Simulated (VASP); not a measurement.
# LiMg (P4/mmm) in VASP: electric field gradients with r2SCAN

Aim: the electric field gradients of LiMg with r2SCAN.

All numbers are computed with VASP 6.6.1; they aren't measurements. Logs are shortened: lines on timing, memory, paths and dates and some standing lists are left out, and cuts for length are marked.

**1. The cell of the first run**

Symmetry: P4/mmm, No. 123, tetragonal system. Conventional cell: a = 3.378 Å, b = 3.378 Å, c = 3.553 Å, α = 90.00°, β = 90.00°, γ = 90.00°. Within 3.9 Å of Li (site symmetry 4/mmm) lie 8 Mg at 2.98 Å and 6 Li at 3.38 to 3.55 Å. Mg (site symmetry 4/mmm) has 8 Li at 2.98 Å and 6 Mg at 3.38 to 3.55 Å within 3.9 Å.

**2. Electric field gradients, r2SCAN**

POSCAR

```
LiMg
1.0
    3.3781850000      0.0000000000      0.0000000000
    0.0000000000      3.3781850000      0.0000000000
    0.0000000000      0.0000000000      3.5526100000
Li Mg
1 1
Direct
    0.0000000000      0.0000000000      0.0000000000
    0.5000000000      0.5000000000      0.5000000000
```

INCAR.step1

```
  ALGO = Normal
  EDIFF = 1E-4
  ENCUT = 520
  GGA = PE
  ISMEAR = -1
  LASPH = True
  LCHARG = False
  LREAL = False
  LWAVE = True
  NBANDS = 10
  NELM = 100
  PREC = Accurate
  SIGMA = 0.05
```

INCAR.step2

```
  ALGO = Normal
  EDIFF = 1E-8
  ENCUT = 520
  ISIF = 2
  ISMEAR = -1
  ISTART = 1
  LASPH = True
  LCHARG = False
  LEFG = True
  LMIXTAU = True
  LREAL = False
  LWAVE = False
  METAGGA = R2SCAN
  NBANDS = 10
  NELM = 100
  PREC = Accurate
  SIGMA = 0.05
```

KPOINTS

```
k-points
0
Gamma
  9 9 9
```

Potentials or basis: VASP PAW PBE potentials, release 64 (Li_sv, Mg).

On the command line:

```bash
cat potpaw_PBE.64/Li_sv/POTCAR potpaw_PBE.64/Mg/POTCAR > POTCAR
cp INCAR.step1 INCAR
mpirun -np 1 vasp_std > vasp.out
cp INCAR.step2 INCAR
mpirun -np 1 vasp_std > vasp.out
```

OUTCAR:

```text
EDIFF = 1E-8
   ENCUT = 520
   ISIF = 2
   ISMEAR = -1
   ISTART = 1
   LASPH = True
   LREAL = False
   METAGGA = R2SCAN
   NELM = 100
   PREC = Accurate

 ion  position               nearest neighbor table
   1  0.000  0.000  0.000-   2 2.98   2 2.98   2 2.98   2 2.98   2 2.98   2 2.98   2 2.98   2 2.98

   2  0.500  0.500  0.500-   1 2.98   1 2.98   1 2.98   1 2.98   1 2.98   1 2.98   1 2.98   1 2.98

  LATTYP: Found a simple tetragonal cell.
 ALAT       =     3.3781850000
 C/A-ratio  =     1.0516327555

  Lattice vectors:

 A1 = (   3.3781850000,   0.0000000000,   0.0000000000)
 A2 = (   0.0000000000,   3.3781850000,   0.0000000000)
 A3 = (   0.0000000000,   0.0000000000,   3.5526100000)

Analysis of symmetry for initial positions (statically):
=====================================================================
 Subroutine PRICEL returns:
 Original cell was already a primitive cell.

 Routine SETGRP: Setting up the symmetry group for a
 simple tetragonal supercell.

 Subroutine GETGRP returns: Found 16 space group operations
 (whereof 16 operations were pure point group operations)
 out of a pool of 16 trial point group operations.

The static configuration has the point symmetry D_4h.

Analysis of symmetry for dynamics (positions and initial velocities):
=====================================================================
 Subroutine PRICEL returns:
 Original cell was already a primitive cell.

 Routine SETGRP: Setting up the symmetry group for a
 simple tetragonal supercell.

 Subroutine GETGRP returns: Found 16 space group operations
 (whereof 16 operations were pure point group operations)
 out of a pool of 16 trial point group operations.

The dynamic configuration has the point symmetry D_4h.

 Subroutine INISYM returns: Found 16 space group operations
 (whereof 16 operations are pure point group operations),
 and found     1 'primitive' translations

----------------------------------------------------------------------------------------

                                     Primitive cell

  volume of cell :      40.5429

  direct lattice vectors                    reciprocal lattice vectors
     3.378185000  0.000000000  0.000000000     0.296016944  0.000000000  0.000000000
     0.000000000  3.378185000  0.000000000     0.000000000  0.296016944  0.000000000
[... 133 lines left out ...]
 E-fermi :   1.7678     XC(G=0):  -8.5412

 val. band max:        1.7499066425   @ k =   0.3333   0.1111   0.1111
 cond. band min:       1.7726623360   @ k =   0.4444   0.3333   0.4444
 fundamental gap:      0.0227556935
 Fermi energy:         1.7677969997

 k-point     1 :       0.0000    0.0000    0.0000
  band No.  band energies     occupation
      1     -45.8508      2.00000
      2      -4.1515      2.00000
      3       6.4225      0.00000
      4       7.6038      0.00000
      5       7.7093      0.00000
      6       7.7093      0.00000
      7       8.2702      0.00000
      8      14.5581      0.00000
      9      18.8282      0.00000
     10      18.8806      0.00000
[... 287 lines left out ...]
 k-point    24 :       0.4444    0.1111    0.1111
  band No.  band energies     occupation
      1     -45.8483      2.00000
      2      -1.5432      2.00000
      3       0.2414      2.00000
      4       7.3554      0.00000
      5       8.7841      0.00000
      6       8.9640      0.00000
      7      10.2771      0.00000
      8      13.1411      0.00000
      9      14.7131      0.00000
     10      15.2704      0.00000

 [... further k-points ...]

------------------------ aborting loop because EDIFF is reached ----------------------------------------

  FORCE on cell =-STRESS in cart. coord.  units (eV):
  Direction    XX          YY          ZZ          XY          YZ          ZX
  --------------------------------------------------------------------------------------
  -------------------------------------------------------------------------------------
  Total       -0.0913927     -0.0913927     -0.1220884      0.0000000      0.0000000     -0.0000000
  in kB       -3.6116681     -3.6116681     -4.8247046      0.0000000      0.0000000     -0.0000000
  external PRESSURE =      -4.0160136 kB  Pullay stress =       0.0000000 kB

 VOLUME and BASIS-vectors are now :
 -----------------------------------------------------------------------------
  energy-cutoff  :      520.00
  volume of cell :       40.54
      direct lattice vectors                 reciprocal lattice vectors
     3.378185000  0.000000000  0.000000000     0.296016944  0.000000000  0.000000000
     0.000000000  3.378185000  0.000000000     0.000000000  0.296016944  0.000000000
     0.000000000  0.000000000  3.552610000     0.000000000  0.000000000  0.281483191

 POSITION                                       TOTAL-FORCE (eV/Angst)
 -----------------------------------------------------------------------------------
      0.00000      0.00000      0.00000         0.000000      0.000000      0.000000
      1.68909      1.68909      1.77631         0.000000      0.000000      0.000000
 -----------------------------------------------------------------------------------
    total drift:                               -0.000000     -0.000000     -0.000000

  FREE ENERGIE OF THE ION-ELECTRON SYSTEM (eV)
  ---------------------------------------------------
  free  energy   TOTEN  =        -6.6368673129 eV

  energy  without entropy=       -6.6283348442  energy(sigma->0) =       -6.63260108

 Electric field gradients (V/A^2)
---------------------------------------------------------------------
 ion       V_xx      V_yy      V_zz      V_xy      V_xz      V_yz
---------------------------------------------------------------------
   1      -0.015    -0.015     0.029     0.000    -0.000    -0.000
   2      -0.066    -0.066     0.132     0.000    -0.000    -0.000
---------------------------------------------------------------------

 Electric field gradients after diagonalization (V/A^2)
 (convention: |V_zz| > |V_xx| > |V_yy|)
----------------------------------------------------------------------
 ion       V_xx      V_yy      V_zz     asymmetry (V_yy - V_xx)/ V_zz
----------------------------------------------------------------------
   1      -0.015    -0.015     0.029       0.000
   2      -0.066    -0.066     0.132       0.000
----------------------------------------------------------------------

           NMR quadrupolar parameters

 Cq : quadrupolar parameter    Cq=e*Q*V_zz/h
 eta: asymmetry parameters     (V_yy - V_xx)/ V_zz
 Q  : nuclear electric quadrupole moment in mb (millibarn)
----------------------------------------------------------------------
 ion       Cq(MHz)       eta       Q (mb)
----------------------------------------------------------------------
   1       0.000       0.000       1.000
   2       0.000       0.000       1.000
----------------------------------------------------------------------
```

OUTCAR.step1:

```text
EDIFF = 1E-4
   ENCUT = 520
   GGA = PE
   ISMEAR = -1
   LASPH = True
[... 535 lines left out ...]
      0.00000      0.00000      0.00000         0.000000      0.000000      0.000000
      1.68909      1.68909      1.77631         0.000000      0.000000      0.000000
 -----------------------------------------------------------------------------------
    total drift:                               -0.000000     -0.000000     -0.000000

  FREE ENERGIE OF THE ION-ELECTRON SYSTEM (eV)
  ---------------------------------------------------
  free  energy   TOTEN  =        -3.5294236999 eV

  energy  without entropy=       -3.5204507442  energy(sigma->0) =       -3.52493722
```

Run time: 64 s. Hardware: 1 thread of Intel Xeon 6975P-C (Granite Rapids), shared host; peak memory 0.18 GiB.

What came out:

- Free energy: -6.6369 eV
- Band gap on the k mesh: zero (an odd number of electrons rules out a gap without spin polarisation)
- Largest electric field gradient by atom: Li +0.03; Mg +0.13 V/Å²

Levels at points of the mesh, in eV from the Fermi level:
```
           k point  band 1  band 2  band 3  band 4  band 5  band 6  band 7
(0.00, 0.00, 0.00)  -47.62   -5.92    4.65    5.84    5.94    5.94    6.50
```

Caveat: the cutoff is under 1.25 times the usual one of these potentials, so pressure, stress and relaxed cells hold a basis-set (Pulay) error; without QUAD_EFG the Cq values of the log hold for a quadrupole moment of 1 mb, not for the nuclei; the PAW data sets were made with another functional, which shifts forces and pressure a little.
